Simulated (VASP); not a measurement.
# H on the Cu site in a supercell of Cu2O (Cuprite), part 7 of 11

Wanted: what H on the Cu site costs in Cu2O (Cuprite) and how the lattice relaxes round it. The start is a cell from a database of measured crystal structures.

VASP 6.6.1, plane waves and PAW; the level of theory is named at each step.

So far. Step 7 (Relaxing the atoms): The run ended after 4 ionic steps, 0.022 eV below its first step, once the forces on the free atoms met EDIFFG = -0.03. Step 7 (Relaxing the atoms): Energy at zero smearing: -9.86164 eV.

The database entry behind the starting cell differs from later determinations by our own check (0.1 to 0.3 % short, probably kX units), so it need not match the best structure at ambient conditions.

### 9. Going on with the relaxation, charge 0

Level of this step: PBE, no spin polarisation; plane waves and PAW (H, Cu, O) (VASP).

The relaxation goes on from where it stopped.

File INCAR:

```
SYSTEM = Cu15HO8
PREC = Normal
ENCUT = 400
EDIFF = 1E-05
NELM = 120
ISMEAR = 0
SIGMA = 0.05
LREAL = Auto
ALGO = Fast
GGA = PE
NBANDS = 132
LORBIT = 11
LWAVE = True
LCHARG = .TRUE.
NCORE = 4
IBRION = 1
NSW = 50
ISIF = 2
EDIFFG = -0.03
POTIM = 0.3
MAXMIX = 40
ISYM = 0
```

File POSCAR:

```
Cu15HO8
1.0
   -4.3088677702      4.3088677702      4.3088677702
    4.3088677702     -4.3088677702      4.3088677702
    4.3088677702      4.3088677702     -4.3088677702
H Cu O
1 15 8
Direct
    0.5009464060      0.8015447042      0.5007004495
    0.9994595327      0.2492610514      0.5005705487
    0.0024082024      0.7506461023      0.0020866968
    0.5008922992      0.2493273701      0.9992992023
    0.5008158866      0.5259769329      0.7373827479
    0.0247212332      0.0125671741      0.7648180449
    0.9771092688      0.4888492400      0.2412628806
    0.5009753187      0.9616983512      0.2501719836
    0.7377872942      0.5260430392      0.5007431058
    0.2502373636      0.9615419228      0.5005976465
    0.2414167820      0.4887862565      0.9768260626
    0.7653401713      0.0126630301      0.0245232232
    0.2640869049      0.2889820876      0.2637227979
    0.7601427553      0.7482668616      0.2361102536
    0.7515267832      0.2122071983      0.7513891139
    0.2366534482      0.7483996290      0.7601676952
    0.5009680165      0.5620281644      0.5009231069
    0.0114411360      0.9981508355      0.5005121108
    0.9901288418      0.4874516701      0.9899525411
    0.5010763316      0.9981884552      0.0114225098
    0.0204871011      0.0172060311      0.0200766177
    0.5008092850      0.4975320836      0.9809542596
    0.5011374791      0.9379278449      0.5010535758
    0.9815105385      0.4978884339      0.5008161053
```

File KPOINTS:

```
Automatic mesh
0
Gamma
2 2 2
0 0 0
```

Potentials, in the order of the species: H, Cu and O (PBE family, release 64).

Run with:

```bash
> mpirun -np 4 vasp_std
```

The log of the run:

```text
[... set-up lines as in an earlier step ...]
 entering main loop
       N       E                     dE             d eps       ncg     rms          rms(c)
DAV:   1     0.243712012441E+04    0.24371E+04   -0.75039E+04  2112   0.204E+03
DAV:   2     0.491639100414E+03   -0.19455E+04   -0.18509E+04  2112   0.518E+02
DAV:   3    -0.412148155843E+02   -0.53285E+03   -0.49416E+03  2544   0.271E+02
DAV:   4    -0.128467561933E+03   -0.87253E+02   -0.82536E+02  3244   0.117E+02
DAV:   5    -0.132131276861E+03   -0.36637E+01   -0.36063E+01  3080   0.329E+01    0.352E+01
RMM:   6    -0.119348695997E+03    0.12783E+02   -0.19104E+02  2192   0.877E+01    0.240E+01
RMM:   7    -0.109342508426E+03    0.10006E+02   -0.66386E+01  2308   0.529E+01    0.676E+00
RMM:   8    -0.109372553084E+03   -0.30045E-01   -0.37696E+00  2340   0.478E+00    0.455E+00
RMM:   9    -0.109474571712E+03   -0.10202E+00   -0.24800E+00  2350   0.712E+00    0.391E+00
RMM:  10    -0.109335015009E+03    0.13956E+00   -0.29284E-01  2237   0.347E+00    0.261E+00
RMM:  11    -0.109204054712E+03    0.13096E+00   -0.48610E-01  2367   0.289E+00    0.279E-01
RMM:  12    -0.109212430443E+03   -0.83757E-02   -0.93784E-02  2816   0.817E-01    0.335E-01
RMM:  13    -0.109209775123E+03    0.26553E-02   -0.72741E-03  2542   0.299E-01    0.118E-01
RMM:  14    -0.109210174160E+03   -0.39904E-03   -0.23940E-03  2699   0.168E-01    0.615E-02
RMM:  15    -0.109210132217E+03    0.41943E-04   -0.33873E-04  2277   0.895E-02    0.318E-02
RMM:  16    -0.109210140152E+03   -0.79355E-05   -0.15407E-04  2297   0.543E-02    0.252E-02
RMM:  17    -0.109210130965E+03    0.91871E-05   -0.32248E-05  1443   0.235E-02
   1 F= -.10921013E+03 E0= -.10921013E+03  d E =-.109210E+03
 BRION: g(F)=  0.266E-03 g(S)=  0.000E+00
 bond charge predicted
       N       E                     dE             d eps       ncg     rms          rms(c)
DAV:   1    -0.109210163447E+03   -0.23295E-04   -0.42529E-02  2248   0.618E-01    0.357E-02
RMM:   2    -0.109210284037E+03   -0.12059E-03   -0.12033E-03  2432   0.162E-01    0.265E-02
RMM:   3    -0.109210301946E+03   -0.17909E-04   -0.30888E-04  2276   0.620E-02    0.165E-02
RMM:   4    -0.109210301014E+03    0.93172E-06   -0.27587E-05  1363   0.247E-02
   2 F= -.10921030E+03 E0= -.10921030E+03  d E =-.170049E-03
[...]
3 F= -.10921036E+03 E0= -.10921036E+03  d E =-.612175E-04
 BRION: g(F)=  0.698E-04 g(S)=  0.000E+00 retain N=  2 mean eig= 0.55
 eig:   0.552  0.552
 bond charge predicted
       N       E                     dE             d eps       ncg     rms          rms(c)
DAV:   1    -0.109210412451E+03   -0.51170E-04   -0.20203E-02  2272   0.428E-01    0.213E-02
RMM:   2    -0.109210455471E+03   -0.43020E-04   -0.44558E-04  2358   0.103E-01    0.958E-03
RMM:   3    -0.109210463396E+03   -0.79243E-05   -0.96889E-05  1923   0.405E-02
   4 F= -.10921046E+03 E0= -.10921046E+03  d E =-.101164E-03
 BRION: g(F)=  0.352E-04 g(S)=  0.000E+00 retain N=  3 mean eig= 3.27
 eig:   0.907  4.450  4.450
 reached required accuracy - stopping structural energy minimisation
 writing wavefunctions
```

Elapsed: 2.4 min, on 4 MPI ranks of AMD EPYC 7R43, shared host; peak memory 0.59 GiB.

From OUTCAR (step 9):

```text
   NELECT =     214.0000    total number of electrons

 E-fermi :   4.0920

 k-point     1 :       0.0000    0.0000    0.0000
  band No.  band energies     occupation
    ...
    103       3.4502      2.00000
    104       3.4505      2.00000
    105       3.7530      2.00000
    106       3.9057      2.00000
    107       3.9057      2.00000
    108       4.2738      0.00000
    109       5.2670      0.00000
    110       5.2675      0.00000
    111       5.6964      0.00000
    112       5.6968      0.00000
    ...

  Total      -14.7120512    -14.7121494    -14.7090083      0.4576331      0.4561054     -0.4778732
  in kB      -73.6604416    -73.6609333    -73.6452066      2.2912820      2.2836330     -2.3926203
  external PRESSURE =     -73.6555271 kB  Pullay stress =       0.0000000 kB

 POSITION                                       TOTAL-FORCE (eV/Angst)
 -----------------------------------------------------------------------------------
      3.45365      0.86184      3.45551         0.011662     -0.010540      0.011080
     -1.07502      5.38891      3.22251         0.003471     -0.002894     -0.009446
      3.23362     -3.21410      3.23633         0.003028      0.008003      0.002630
      3.22031      5.38968     -1.07312        -0.008597     -0.003995      0.004187
      3.28580      3.06977      1.24619        -0.004191     -0.000252      0.000777
      3.24306      3.34854     -3.13535        -0.001832      0.002712     -0.002602
     -1.06461      3.14368      5.27661        -0.001993      0.002657     -0.002922
      3.06373     -0.90766      5.22488         0.001668     -0.006998      0.006675
      1.24494      3.07033      3.28784        -0.001084      0.000678     -0.002490
      5.22249     -0.90843      3.06487         0.006168     -0.005983      0.002877
      5.27444      3.14337     -1.06303        -0.003112      0.002409     -0.001892
     -3.13801      3.34950      3.24649        -0.001949      0.002047     -0.003083
      1.24363      1.02937      1.24667        -0.001241      0.001083     -0.001572
      0.96574      1.06916      5.48196        -0.003139      0.004034     -0.001826
      0.91434      5.56100      0.91558         0.006039     -0.003621      0.006664
      5.48033      1.07087      0.96857        -0.002440      0.002221     -0.003490
      2.42067      1.89411      2.42243        -0.000007      0.000869     -0.000416
      6.40830     -2.09521      2.19299         0.002520      0.000347     -0.004231
      2.10007      6.43288      2.10181         0.001987      0.005726      0.002015
      2.19100     -2.09331      6.41125        -0.004214     -0.000050      0.001406
      0.07230      0.10080      0.07586         0.000149      0.002837     -0.000104
      4.21316      4.24087      0.07490        -0.000888      0.001905     -0.001679
      4.04136      0.27470      4.04275        -0.001201     -0.003258     -0.000140
      0.07383      4.24161      4.21629        -0.000803      0.000065     -0.002417
 -----------------------------------------------------------------------------------
    total drift:                                0.009058     -0.030830     -0.001346

  FREE ENERGIE OF THE ION-ELECTRON SYSTEM (eV)
  ---------------------------------------------------
  free  energy   TOTEN  =      -109.2104633957 eV

  energy  without entropy=     -109.2104633827  energy(sigma->0) =     -109.21046339

[... 6 parts as in an earlier step ...]

[... 9 further parts left out ...]
```

CONTCAR:

```
Cu15HO8
   1.00000000000000
    -4.3088677702000000    4.3088677702000000    4.3088677702000000
     4.3088677702000000   -4.3088677702000000    4.3088677702000000
     4.3088677702000000    4.3088677702000000   -4.3088677702000000
  H               Cu              O
     1    15     8
Direct
     0.5009850162769747    0.8017377132982448    0.5007690710771456
     0.9992667299560681    0.2491941059383482    0.5005823692259468
     0.0025796250236516    0.7507713902478402    0.0022656271529265
     0.5008928852958597    0.2491592441611271    0.9991008853627631
     0.5008225721931047    0.5258905845054833    0.7374980380783496
     0.0247377733333579    0.0124985574131793    0.7648878795193982
     0.9770885882325793    0.4887598638075664    0.2412556553385858
     0.5009695983390773    0.9618077591545616    0.2501897209865525
     0.7378005262096103    0.5259827249605326    0.5007419300073209
     0.2502331506029600    0.9616641211064750    0.5006026177201104
     0.2414024808504266    0.4886909192283430    0.9767999588411603
     0.7653970622175209    0.0125877523734612    0.0245416713184761
     0.2641110283290533    0.2889747808938739    0.2637583765945674
     0.7601906879721683    0.7481891874386823    0.2361294212450977
     0.7515405591954184    0.2123435663094911    0.7513965640111037
     0.2366566478638598    0.7483291801538968    0.7602006717653172
     0.5008907156053073    0.5619927988121741    0.5006862358135556
     0.0113463784831788    0.9980915570925241    0.5004907923478452
     0.9903637062488190    0.4875854042902020    0.9901623092800655
     0.5010535401443169    0.9982030803132367    0.0113360422543816
     0.0204995162233416    0.0171919715675931    0.0200863931480207
     0.5008012601740477    0.4975853148136979    0.9810032259338172
     0.5009950287484567    0.9380781903481509    0.5008346333699804
     0.9814533023808351    0.4978247017713094    0.5007631896074941
```

Hardly anything moved in the relaxation; the energy changed by under 0.2 meV an atom.

Numbers from this step:

```
electronic cycles   : 27
electrons           : 214
free energy (TOTEN) : -109.2105 eV
Fermi energy        : 4.092 eV
```

Valence density in the bc plane at fractional x = 0.500, through the centre, with atoms of H and Cu and O within 0.45 Å of it. It is the smooth field of the valence electrons, not physical close to the nuclei.

Ten steps, logarithmic in the rise over the least value, from '_' (0 e/Å³) to '@' (16 e/Å³), each cell a mean:
```
##++--++%%@@##====##%%##==::______..::++##
==::::==****==::==****++--..______..::--==
......::::::....::--==----::..______..::::
______....______..::==****--..____________
________________..==%%@@%%++..____________
________________::**@@@@%%==..____________
....____________::++%%##++::..____________
::....__________..--====----..______..::::
==::..__________..::--++++++--....::--==++
**--..__________..::==####**--..::==++####
++::____________..--**%%%%**--::--++**%%##
--..____________..--++****==....::==++****
::....__________..::--==--..____..::--==--
++--..__________........__________..::--++
%%++::____________________________..--**%%
%%++..____________________________::++%%@@
**--..____________________________::++%%%%
--::............______....________..--++++
++==--::::====--....::--::..______....::==
##**==--++%%##++::--++++==::..______..--**
%%**====%%@@%%++--**####++::________::++##
```
Columns run along b (7.5 Å), rows up along c (7.5 Å). Atoms in or near the plane, at fractional coordinates: H at (0.80, 0.50), Cu at (0.25, 0.00), Cu at (0.53, 0.74), Cu at (0.96, 0.25), O at (0.56, 0.50), O at (0.00, 0.01), O at (0.50, 0.98), O at (0.94, 0.50).

The run ended after 4 ionic steps, 0.000 eV below its first step, once the forces on the free atoms met EDIFFG = -0.03.

The 2 first neighbours (O) lie 1.87 Å from the site in the perfect crystal and 1.40 Å on average from the atom on it after the relaxation (-24.8 %, spread from 1.02 to 1.79 Å).

### 10. Relaxing the defect, charge 1, spin collinear

This step: PBE, spin-polarised, with small moments to start from; plane waves and PAW (H, Cu, O) (VASP 6.6.1).

This cell carries charge +1, set by NELECT and balanced by a uniform background.

File INCAR:

```
SYSTEM = Cu15HO8
PREC = Normal
ENCUT = 400
EDIFF = 1E-05
NELM = 120
ISMEAR = 0
SIGMA = 0.05
LREAL = Auto
ALGO = Fast
GGA = PE
NELECT = 213
NBANDS = 144
ISPIN = 2
MAGMOM = 0.6 0 0 0 0 0 0 0 0 0 0.6 0 0 0 0 0 0.6 0 0 0 0 0 0.6 0
LMAXMIX = 4
LORBIT = 11
LWAVE = True
LCHARG = .FALSE.
NCORE = 4
IBRION = 2
NSW = 50
ISIF = 2
EDIFFG = -0.03
POTIM = 0.4
MAXMIX = 40
ISYM = 0
```

File POSCAR:

```
Cu15HO8
1.0
   -4.3088677702      4.3088677702      4.3088677702
    4.3088677702     -4.3088677702      4.3088677702
    4.3088677702      4.3088677702     -4.3088677702
H Cu O
1 15 8
Direct
    0.5040105300      0.7523533600      0.5040632600
    0.0000000000      0.2500000000      0.5000000000
    0.0000000000      0.7500000000      0.0000000000
    0.5000000000      0.2500000000      0.0000000000
    0.4977545300      0.4957579100      0.7468691400
    0.0000000000      0.0000000000      0.7500000000
    0.9991330100      0.4973063700      0.2463826900
    0.5080094900      0.0025451700      0.2535454600
    0.7428155700      0.4899535000      0.4839859000
    0.2515002700      0.9992868100      0.4992740100
    0.2448143300      0.5060580900      0.0035014500
    0.7500000000      0.0000000000      0.0000000000
    0.2448457100      0.2487936200      0.2424733800
    0.7433489100      0.7480010600      0.2461068500
    0.7500000000      0.2500000000      0.7500000000
    0.2483613800      0.7485699000      0.7504562800
    0.5042192600      0.5031838900      0.5051692800
    0.0000000000      0.0000000000      0.5000000000
    0.0000000000      0.5000000000      0.0000000000
    0.5000000000      0.0000000000      0.0000000000
    0.0000000000      0.0000000000      0.0000000000
    0.5000000000      0.5000000000      0.0000000000
    0.4969042900      0.9950800900      0.5034638700
    0.0000000000      0.5000000000      0.5000000000
```

KPOINTS is that of step 9.

Run with:

```bash
> mpirun -np 4 vasp_std
```

The log of the run:

```text
[... set-up lines as in an earlier step ...]
 entering main loop
       N       E                     dE             d eps       ncg     rms          rms(c)
DAV:   1     0.240541265117E+04    0.24054E+04   -0.71875E+04  4624   0.186E+03
DAV:   2     0.481782223334E+03   -0.19236E+04   -0.17911E+04  4608   0.474E+02
DAV:   3    -0.511018241547E+02   -0.53288E+03   -0.48356E+03  5024   0.249E+02
DAV:   4    -0.132978756889E+03   -0.81877E+02   -0.77320E+02  7048   0.106E+02
DAV:   5    -0.135711662918E+03   -0.27329E+01   -0.26948E+01  6656   0.251E+01BRMIX: very serious problems
 the old and the new charge density differ
 old charge density:   214.00000 new  213.00006
    0.385E+01
RMM:   6    -0.127158554541E+03    0.85531E+01   -0.20810E+02  4738   0.862E+01    0.306E+01
RMM:   7    -0.111019793211E+03    0.16139E+02   -0.68513E+01  5054   0.502E+01    0.724E+00
RMM:   8    -0.110788788855E+03    0.23100E+00   -0.24695E+00  5273   0.599E+00    0.484E+00
RMM:   9    -0.110726448478E+03    0.62340E-01   -0.70468E-01  5090   0.440E+00    0.386E+00
[...]
RMM:  16    -0.110586861372E+03   -0.52009E-04   -0.31090E-04  4561   0.696E-02    0.459E-02
RMM:  17    -0.110586873698E+03   -0.12326E-04   -0.10002E-04  4425   0.560E-02    0.253E-02
RMM:  18    -0.110586877952E+03   -0.42542E-05   -0.42121E-05  3817   0.328E-02
   1 F= -.11058688E+03 E0= -.11058001E+03  d E =-.110587E+03  mag=     0.0022
[... from here on, the cycles between the ionic steps are left out ...]
   2 F= -.11087906E+03 E0= -.11087201E+03  d E =-.292181E+00  mag=     0.0001
   3 F= -.11089096E+03 E0= -.11088384E+03  d E =-.304081E+00  mag=     0.0007
   5 F= -.11194895E+03 E0= -.11194139E+03  d E =-.105799E+01  mag=     0.0001
   7 F= -.11196066E+03 E0= -.11195310E+03  d E =-.106970E+01  mag=     0.0000
   9 F= -.11199336E+03 E0= -.11198577E+03  d E =-.110240E+01  mag=    -0.0001
  11 F= -.11223752E+03 E0= -.11222932E+03  d E =-.244156E+00  mag=    -0.0000
  13 F= -.11262792E+03 E0= -.11261790E+03  d E =-.390398E+00  mag=     0.0001
  15 F= -.11280243E+03 E0= -.11279239E+03  d E =-.174510E+00  mag=     0.0001
  17 F= -.11289342E+03 E0= -.11288333E+03  d E =-.909925E-01  mag=    -0.0001
  19 F= -.11298669E+03 E0= -.11297619E+03  d E =-.932733E-01  mag=    -0.0000
  21 F= -.11299567E+03 E0= -.11298512E+03  d E =-.897558E-02  mag=    -0.0001
  23 F= -.11299961E+03 E0= -.11298906E+03  d E =-.394597E-02  mag=    -0.0001
  25 F= -.11300476E+03 E0= -.11299420E+03  d E =-.514939E-02  mag=     0.0001
  26 F= -.11300682E+03 E0= -.11299626E+03  d E =-.205438E-02  mag=     0.0001
[...]
hard stop encountered!  aborting job ...
[...]
|     The electronic self-consistency was not achieved in the given           |
[...]
soft stop encountered!  aborting job ...
  27 F= -.11300680E+03 E0= -.11299624E+03  d E =-.211247E-01  mag=     0.0001
 writing wavefunctions
 deleting file STOPCAR
```

Elapsed: 51 min, on 4 MPI ranks; peak memory 0.77 GiB.

The run was stopped at its time limit, so it gives no result of its own.

### 11. The defect cell, charge -1, spin collinear

This cell carries charge -1, set by NELECT and balanced by a uniform background.

INCAR: that of step 10 with these lines changed.

```diff
@@ -10,4 +10,4 @@
 GGA = PE
-NELECT = 213
-NBANDS = 144
+NELECT = 215
+NBANDS = 145
 ISPIN = 2
```

POSCAR is that of step 10.

KPOINTS is that of step 10.

Run with:

```bash
> mpirun -np 4 vasp_std
```

The log of the run:

```text
[... set-up lines as in an earlier step ...]
 entering main loop
       N       E                     dE             d eps       ncg     rms          rms(c)
DAV:   1     0.244833343344E+04    0.24483E+04   -0.72538E+04  4640   0.187E+03
DAV:   2     0.499477687258E+03   -0.19489E+04   -0.18163E+04  4640   0.478E+02
DAV:   3    -0.411144873557E+02   -0.54059E+03   -0.49091E+03  5033   0.251E+02
DAV:   4    -0.122593459841E+03   -0.81479E+02   -0.77331E+02  7088   0.106E+02
DAV:   5    -0.125312530890E+03   -0.27191E+01   -0.26827E+01  6807   0.248E+01BRMIX: very serious problems
 the old and the new charge density differ
 old charge density:   214.00000 new  215.00006
    0.358E+01
RMM:   6    -0.113553102240E+03    0.11759E+02   -0.16399E+02  4769   0.748E+01    0.249E+01
RMM:   7    -0.102456531583E+03    0.11097E+02   -0.57724E+01  5056   0.456E+01    0.687E+00
RMM:   8    -0.102402176647E+03    0.54355E-01   -0.21580E+00  4942   0.375E+00    0.429E+00
RMM:   9    -0.102411082198E+03   -0.89056E-02   -0.16589E+00  5073   0.561E+00    0.307E+00
[...]
RMM:  15    -0.102236406055E+03   -0.50300E-04   -0.30279E-04  4901   0.783E-02    0.212E-02
RMM:  16    -0.102236422947E+03   -0.16892E-04   -0.11087E-04  4709   0.468E-02    0.180E-02
RMM:  17    -0.102236423123E+03   -0.17647E-06   -0.28236E-05  3362   0.261E-02
   1 F= -.10223642E+03 E0= -.10223636E+03  d E =-.102236E+03  mag=     0.7501
[... from here on, the cycles between the ionic steps are left out ...]
   2 F= -.10239613E+03 E0= -.10239604E+03  d E =-.159706E+00  mag=     0.7501
   3 F= -.10240029E+03 E0= -.10240020E+03  d E =-.163868E+00  mag=     0.7500
   5 F= -.10258480E+03 E0= -.10258278E+03  d E =-.184505E+00  mag=     0.6875
   7 F= -.10306844E+03 E0= -.10306844E+03  d E =-.668149E+00  mag=    -0.0000
   9 F= -.10319641E+03 E0= -.10319641E+03  d E =-.796118E+00  mag=    -0.0000
  11 F= -.10322745E+03 E0= -.10322745E+03  d E =-.310405E-01  mag=     0.0000
  13 F= -.10322723E+03 E0= -.10322723E+03  d E =-.308198E-01  mag=     0.0000
  15 F= -.10328714E+03 E0= -.10328714E+03  d E =-.266726E-01  mag=     0.0000
  17 F= -.10348886E+03 E0= -.10348886E+03  d E =-.228392E+00  mag=    -0.0000
  19 F= -.10370301E+03 E0= -.10370301E+03  d E =-.442534E+00  mag=     0.0000
  21 F= -.10377224E+03 E0= -.10377224E+03  d E =-.426376E-01  mag=    -0.0000
  23 F= -.10389409E+03 E0= -.10389409E+03  d E =-.164490E+00  mag=     0.0000
  25 F= -.10393032E+03 E0= -.10393032E+03  d E =-.239253E-01  mag=     0.0000
  27 F= -.10398346E+03 E0= -.10398345E+03  d E =-.240738E-01  mag=    -0.0000
  29 F= -.10400430E+03 E0= -.10400394E+03  d E =-.449076E-01  mag=    -0.0000
  31 F= -.10403392E+03 E0= -.10403156E+03  d E =-.296254E-01  mag=     0.0000
  32 F= -.10405127E+03 E0= -.10404712E+03  d E =-.173440E-01  mag=     0.0000
[...]
soft stop encountered!  aborting job ...
  33 F= -.10405439E+03 E0= -.10404898E+03  d E =-.204724E-01  mag=    -0.0000
[...]
writing wavefunctions
 deleting file STOPCAR
```

Elapsed: 50 min, on 4 MPI ranks; peak memory 0.79 GiB.

The run was stopped at its time limit, so it gives no result of its own.

(Part 7 of 11 ends here.)

[Lines on the potential files, build, host, timing and source positions are cut from VASP's logs without a mark.]

[Logs are printed without paths, hosts, clocks, repeated set-up lines and the standing remarks that a program may print on its own settings, such as how far it seeks lower states.]

[Hosts, paths, dates, database ids (printed as entryN), source tags and the programs' standing remarks are cut or masked in the printed files.]

[In band tables of VASP the shares of atoms and orbitals are scaled to a sum of 1 inside the atoms' spheres.]

[Runs that stopped without an error message from VASP are left out.]
